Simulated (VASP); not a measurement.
# CaAs2Pd2 (mix) (I4/mmm) in VASP: relaxation of cell and atoms with PBEsol

Aim: the relaxation of cell and atoms of CaAs2Pd2 (mix) with PBEsol.

Everything below comes from runs of VASP 6.6.1. Logs are shortened: lines on timing, memory, paths and dates and some standing lists are left out, and cuts for length are marked.

## Step 1: The cell of the first run

Symmetry: I4/mmm, No. 139, tetragonal system. The conventional cell has a = 4.310 Å, b = 4.310 Å, c = 10.227 Å, α = 90.00°, β = 90.00°, γ = 90.00°. Within 4.3 Å of Ca (site symmetry 4/mmm) lie 10 As at 3.29 to 3.88 Å and 8 Pd at 3.34 Å. Within 3.2 Å of As (site symmetry 4mm) lie 1 As at 2.46 Å and 4 Pd at 2.53 Å. Pd (site symmetry -4m2) has 4 As at 2.53 Å and 4 Pd at 3.05 Å within 3.3 Å.

## Step 2: Relaxation of cell and atoms, PBEsol

INCAR reads:

```
PREC     = Accurate       # precision mode
ENCUT    = 600            # plane-wave cutoff, eV
EDIFF    = 1E-6           # SCF threshold, eV
ISMEAR   = 0              # smearing method
SIGMA    = 0.1            # smearing width, eV
LREAL    = False          # projectors in reciprocal space
LASPH    = True           # aspherical terms in the spheres
NELM     = 100            # most SCF steps
ALGO     = Normal         # electronic algorithm
ISIF     = 3              # what is computed and relaxed
LWAVE    = False          # write WAVECAR
LCHARG   = False          # write CHGCAR
GGA      = PS             # functional
IBRION   = 2              # ionic algorithm
NSW      = 100            # ionic steps
EDIFFG   = -0.002         # ionic threshold
```

KPOINTS reads:

```
Automatic mesh
0
Gamma
  12 12 12
```

POSCAR reads:

```
CaAs2Pd2
1.0
   -2.1548951894      2.1548951894      5.1133625126
    2.1548951894     -2.1548951894      5.1133625126
    2.1548951894      2.1548951894     -5.1133625126
Ca As Pd
1 2 2
Direct
    0.0000000000      0.0000000000      0.0000000000
    0.3797473200      0.3797473200      0.0000000000
    0.6202526800      0.6202526800      0.0000000000
    0.7500000000      0.2500000000      0.5000000000
    0.2500000000      0.7500000000      0.5000000000
```

Potentials or basis: VASP PAW PBE potentials, release 64 (Ca_sv, As, Pd).

Started as:

```sh
cat potpaw_PBE.64/Ca_sv/POTCAR potpaw_PBE.64/As/POTCAR potpaw_PBE.64/Pd/POTCAR > POTCAR
mpirun -np 1 vasp_std > vasp.out
```

OUTCAR:

```text
PREC = Accurate
   ENCUT = 600
   EDIFF = 1E-6
   ISMEAR = 0
   LREAL = False
   LASPH = True
   NELM = 100
   ISIF = 3
   GGA = PS
   IBRION = 2
   NSW = 100
   EDIFFG = -0.002

 ion  position               nearest neighbor table
   1  0.000  0.000  0.000-
   2  0.380  0.380  0.000-   3 2.46   5 2.53   4 2.53   4 2.53   5 2.53
   3  0.620  0.620  0.000-   2 2.46   4 2.53   5 2.53   4 2.53   5 2.53
   4  0.750  0.250  0.500-   2 2.53   3 2.53   2 2.53   3 2.53   5 3.05   5 3.05   5 3.05   5 3.05

   5  0.250  0.750  0.500-   2 2.53   3 2.53   2 2.53   3 2.53   4 3.05   4 3.05   4 3.05   4 3.05

  LATTYP: Found a body centered tetragonal cell.
 ALAT       =     4.3097903788
 C/A-ratio  =     2.3729054377

  Lattice vectors:

 A1 = (  -2.1548951894,   2.1548951894,   5.1133625126)
 A2 = (   2.1548951894,  -2.1548951894,   5.1133625126)
 A3 = (   2.1548951894,   2.1548951894,  -5.1133625126)

Analysis of symmetry for initial positions (statically):
=====================================================================
 Subroutine PRICEL returns:
 Original cell was already a primitive cell.

 Routine SETGRP: Setting up the symmetry group for a
 body centered tetragonal supercell.

 Subroutine GETGRP returns: Found 16 space group operations
 (whereof 16 operations were pure point group operations)
 out of a pool of 16 trial point group operations.

The static configuration has the point symmetry D_4h.

Analysis of symmetry for dynamics (positions and initial velocities):
=====================================================================
 Subroutine PRICEL returns:
 Original cell was already a primitive cell.

 Routine SETGRP: Setting up the symmetry group for a
 body centered tetragonal supercell.

 Subroutine GETGRP returns: Found 16 space group operations
 (whereof 16 operations were pure point group operations)
 out of a pool of 16 trial point group operations.

The dynamic configuration has the point symmetry D_4h.

 Subroutine INISYM returns: Found 16 space group operations
 (whereof 16 operations are pure point group operations),
 and found     1 'primitive' translations

----------------------------------------------------------------------------------------

                                     Primitive cell

  volume of cell :      94.9771

  direct lattice vectors                    reciprocal lattice vectors
    -2.154895189  2.154895189  5.113362513     0.000000000  0.232029846  0.097783014
     2.154895189 -2.154895189  5.113362513     0.232029846  0.000000000  0.097783014
     2.154895189  2.154895189 -5.113362513     0.232029846  0.232029846  0.000000000

  length of vectors
     5.952614782  5.952614782  5.952614782     0.251792310  0.251792310  0.328139756

  position of ions in fractional coordinates (direct lattice)
     0.000000000  0.000000000  0.000000000
     0.379747320  0.379747320  0.000000000
     0.620252680  0.620252680  0.000000000
     0.750000000  0.250000000  0.500000000
     0.250000000  0.750000000  0.500000000

  ion indices of the primitive-cell ions
   primitive index   ion index
                 1           1
                 2           2
                 3           3
                 4           4
                 5           5

----------------------------------------------------------------------------------------

 KPOINTS: Automatic mesh

Automatic generation of k-mesh.
 Grid dimensions read from file:
 generate k-points for:   12   12   12

 Generating k-lattice:

  Cartesian coordinates                     Fractional coordinates (reciprocal lattice)
     0.000000000  0.019335821  0.008148585     0.083333333  0.000000000 -0.000000000
     0.019335821  0.000000000  0.008148585     0.000000000  0.083333333 -0.000000000
     0.019335821  0.019335821  0.000000000     0.000000000  0.000000000  0.083333333

  Length of vectors
     0.020982693  0.020982693  0.027344980

  Shift w.r.t. Gamma in fractional coordinates (k-lattice)
     0.000000000  0.000000000  0.000000000

 Subroutine IBZKPT returns following result:
 ===========================================

 Found    163 irreducible k-points:

 Following reciprocal coordinates:
            Coordinates               Weight
  0.000000  0.000000  0.000000      1.000000
  0.083333  0.000000 -0.000000      8.000000
  0.166667  0.000000 -0.000000      8.000000
  0.250000  0.000000 -0.000000      8.000000
  0.333333  0.000000 -0.000000      8.000000
  0.416667 -0.000000  0.000000      8.000000
[... 16 lines left out ...]
  0.500000  0.166667 -0.000000     16.000000
 -0.416667  0.166667 -0.000000     16.000000
 [... further k-points ...]
   k-points           NKPTS =    163   k-points in BZ     NKDIM =    163   number of bands    NBANDS=     24
   number of dos      NEDOS =    301   number of ions     NIONS =      5
   total plane-waves  NPLWV = 110592
   dimension x,y,z NGX =    48 NGY =   48 NGZ =   48
   dimension x,y,z NGXF=    96 NGYF=   96 NGZF=   96
   ions per type =               1   2   2
   NGX,Y,Z   is equivalent  to a cutoff of  13.41, 13.41, 13.41 a.u.
   NGXF,Y,Z  is equivalent  to a cutoff of  26.81, 26.81, 26.81 a.u.
 SYSTEM =  unknown system
   PREC   = accura    normal or accurate (medium, high low for compatibility)
   ISTART =      0    job   : 0-new  1-cont  2-samecut
   ICHARG =      2    charge: 1-file 2-atom 10-const
   ISPIN  =      1    spin polarized calculation?
   LNONCOLLINEAR =      F non collinear calculations
   LSORBIT =      F    spin-orbit coupling
   LASPH  =      T    aspherical Exc in radial PAW
   ENCUT  =  600.0 eV  44.10 Ry    6.64 a.u.  11.89 11.89 11.89*2*pi/ulx,y,z
   NELM   =    100;   NELMIN=  2; NELMDL= -5     # of ELM steps
   EDIFF  = 0.1E-05   stopping-criterion for ELM
   LREAL  =      F    real-space projection
   EDIFFG = -.2E-02   stopping-criterion for IOM
   NSW    =    100    number of steps for IOM
   IBRION =      2    ionic relax: 0-MD 1-quasi-New 2-CG
   NFREE  =      1    steps in history (QN), initial steepest desc. (CG)
   ISIF   =      3    stress and relaxation
   ISYM   =      2    0-nonsym 1-usesym 2-fastsym
   POTIM  = 0.5000    time-step for ionic-motion
   TEBEG  =    0.0;   TEEND  =   0.0 temperature during run
   PSTRESS=    0.0 pullay stress
   NELECT =      40.0000    total number of electrons
   NUPDOWN=      -1.0000    fix difference up-down
   EMIN   =  10.00;   EMAX   =-10.00  energy-range for DOS
   EFERMI =   0.00;   METHOD = LEGACY
   ISMEAR =     0;   SIGMA  =   0.10  broadening in eV -4-tet -1-fermi 0-gaus
   EFERMI_NEDOS =   21; number of points for ismear=-14 and -15
   IALGO  =     38    algorithm
   IMIX   =      4    mixing-type and parameters
     AMIX     =   0.40;   BMIX     =  1.00
     AMIX_MAG =   1.60;   BMIX_MAG =  1.00
  volume/ion in A,a.u.               =      19.00       128.19
  Fermi-wavevector in a.u.,A,eV,Ry     =   1.227124  2.318929 20.488114  1.505834
  Thomas-Fermi vector in A             =   2.362099
   LORBIT       =      0    0 simple, 1 ext, 2 COOP (PROOUT), +10 PAW based schemes
   GGA     = PS    functional components
   LHFCALC =     F    Hartree Fock is set to
   AEXX    =    0.0000 exact exchange contribution
   IVDW    =     0    specifies the selected vdW correction
   LEPSILON=     F    determine dielectric tensor
   LRPA    =     F    only Hartree local field effects (RPA)
 conjugate gradient relaxation of ions
 non-spin polarized calculation
 Gauss-broadening in eV      SIGMA  =   0.10
  energy-cutoff  :      600.00
  volume of cell :       94.98
 maximum number of plane-waves:      3208
   NGX = 23   NGY = 23   NGZ = 23

--------------------------------------- Ionic step        1  -------------------------------------------

 number of electron      40.0000001 magnetization

 Free energy of the ion-electron system (eV)
  ---------------------------------------------------
  ext. energy  EPLUGINS =         0.00000000
  ---------------------------------------------------
  free energy    TOTEN  =       -28.08383663 eV

  energy without entropy =      -28.07513872  energy(sigma->0) =      -28.07948768

------------------------ aborting loop because EDIFF is reached ----------------------------------------

  FORCE on cell =-STRESS in cart. coord.  units (eV):
  Direction    XX          YY          ZZ          XY          YZ          ZX
  --------------------------------------------------------------------------------------
  -------------------------------------------------------------------------------------
  Total       -1.4977700     -1.4977700     -1.3023755      0.0000000      0.0000000      0.0000000
  in kB      -25.2660195    -25.2660195    -21.9698924      0.0000000      0.0000000      0.0000000
  external PRESSURE =     -24.1673105 kB  Pullay stress =       0.0000000 kB
[... 98 lines left out ...]
  FREE ENERGIE OF THE ION-ELECTRON SYSTEM (eV)
  ---------------------------------------------------
  free  energy   TOTEN  =       -28.1024877696 eV

  energy  without entropy=      -28.0943047012  energy(sigma->0) =      -28.09839624

[... ionic steps 4 to 7 ...]

--------------------------------------- Ionic step        8  -------------------------------------------

 number of electron      40.0000005 magnetization

------------------------ aborting loop because EDIFF is reached ----------------------------------------

  FORCE on cell =-STRESS in cart. coord.  units (eV):
  Direction    XX          YY          ZZ          XY          YZ          ZX
  --------------------------------------------------------------------------------------
  -------------------------------------------------------------------------------------
  Total       -0.0162381     -0.0162381     -0.0384296      0.0000000      0.0000000      0.0000000
  in kB       -0.2798446     -0.2798446     -0.6622912      0.0000000      0.0000000      0.0000000
  external PRESSURE =      -0.4073268 kB  Pullay stress =       0.0000000 kB
[... 63 lines left out ...]
  energy  without entropy=      -28.0945779736  energy(sigma->0) =      -28.09864013

--------------------------------------- Ionic step       10  -------------------------------------------

 number of electron      40.0000005 magnetization

 Free energy of the ion-electron system (eV)
  ---------------------------------------------------
  ext. energy  EPLUGINS =         0.00000000
  ---------------------------------------------------
  free energy    TOTEN  =       -28.10270412 eV

  energy without entropy =      -28.09457858  energy(sigma->0) =      -28.09864135

 E-fermi :   7.0788     XC(G=0): -11.1905

 val. band max:        7.0753345981   @ k =   0.0833   0.0833  -0.0000
 cond. band min:       7.0790283017   @ k =  -0.0833  -0.3333   0.0833
 fundamental gap:      0.0036937036
 Fermi energy:         7.0788279367

 k-point     1 :       0.0000    0.0000    0.0000
  band No.  band energies     occupation
      1     -33.8300      2.00000
      2     -14.9403      2.00000
      3     -14.9403      2.00000
      4     -14.9236      2.00000
      5      -6.2531      2.00000
      6      -3.5116      2.00000
[... 637 lines left out ...]
     23      10.2158      0.00000
     24      10.5801      0.00000

 [... further k-points ...]
[... 5 lines left out ...]
  --------------------------------------------------------------------------------------
  -------------------------------------------------------------------------------------
  Total        0.0095786      0.0095786      0.0040399      0.0000000     -0.0000000      0.0000000
  in kB        0.1651593      0.1651593      0.0696587      0.0000000     -0.0000000      0.0000000
  external PRESSURE =       0.1333257 kB  Pullay stress =       0.0000000 kB
[... 20 lines left out ...]
  FREE ENERGIE OF THE ION-ELECTRON SYSTEM (eV)
  ---------------------------------------------------
  free  energy   TOTEN  =       -28.1027041232 eV

  energy  without entropy=      -28.0945785769  energy(sigma->0) =      -28.09864135

 reached required accuracy - stopping structural energy minimisation
```

It took 48 min on 1 thread of Intel Xeon Platinum 8259CL at 2.50GHz (Skylake/Cascade Lake), shared host; peak memory 0.72 GiB.

Results:

| Property | Result |
| --- | --- |
| Free energy | -28.1027 eV |
| Relaxed volume | 18.58 Å³/atom |
| Relaxed cell | a = 5.903 Å, b = 5.903 Å, c = 5.903 Å, α = 137.47°, β = 137.47°, γ = 61.72° |
| Space group after relaxing (to 0.05 Å) | I4/mmm (No. 139) |
| Energy gained by relaxing | 3.8 meV/atom |
| Ionic steps | 10 |
| Pressure after relaxing | 0.0 GPa |
| Band gap on the k mesh | zero (band 20 reaches 8.44 eV, above the bottom of band 21 at 6.24 eV) |

Step by step:
| step | energy change (eV) | largest force (eV/Å) | pressure (GPa) | volume (Å³) |
| --- | --- | --- | --- | --- |
| 1 | 0.0000 | 0.2797 | -2.42 | 94.98 |
| 2 | -0.0049 | 0.2070 | 2.33 | 91.09 |
| 3 | -0.0187 | 0.0286 | 0.03 | 92.85 |
| 4 | -0.0186 | 0.0234 | 0.08 | 92.81 |
| 5 | -0.0187 | 0.0091 | 0.06 | 92.84 |
| 6 | -0.0188 | 0.0205 | 0.04 | 92.90 |
| 7 | -0.0188 | 0.0058 | -0.07 | 93.00 |
| 8 | -0.0189 | 0.0028 | -0.04 | 92.97 |
| 9 | -0.0189 | 0.0013 | 0.02 | 92.91 |
| 10 | -0.0189 | 0.0001 | 0.01 | 92.92 |

Final structure:
```
Ca As Pd
1.0
    -2.14105    2.14105    5.06753
     2.14105   -2.14105    5.06753
     2.14105    2.14105   -5.06753
Ca As Pd
1 2 2
Direct
  0.00000 0.00000 0.00000
  0.37866 0.37866 0.00000
  0.62134 0.62134 0.00000
  0.75000 0.25000 0.50000
  0.25000 0.75000 0.50000
```

Levels at points of the mesh, in eV from the Fermi level:
| k point | band 17 | band 18 | band 19 | band 20 | band 21 | band 22 | band 23 | band 24 |
| --- | --- | --- | --- | --- | --- | --- | --- | --- |
| (0.00, 0.00, 0.00) | -1.44 | -1.44 | -1.36 | 0.47 | 0.47 | 0.71 | 1.61 | 3.39 |
| (0.50, 0.00, 0.00) | -2.92 | -1.99 | -0.57 | 0.49 | 1.30 | 1.48 | 2.68 | 2.83 |
| (0.50, 0.50, 0.00) | -2.62 | -2.43 | -1.32 | -1.12 | -0.77 | 1.01 | 3.36 | 4.00 |
| (0.50, 0.50, 0.50) | -1.76 | -1.36 | -0.38 | 0.66 | 1.38 | 1.84 | 2.59 | 2.59 |

Caveat: the PAW data sets were made with another functional, which shifts forces and pressure a little.
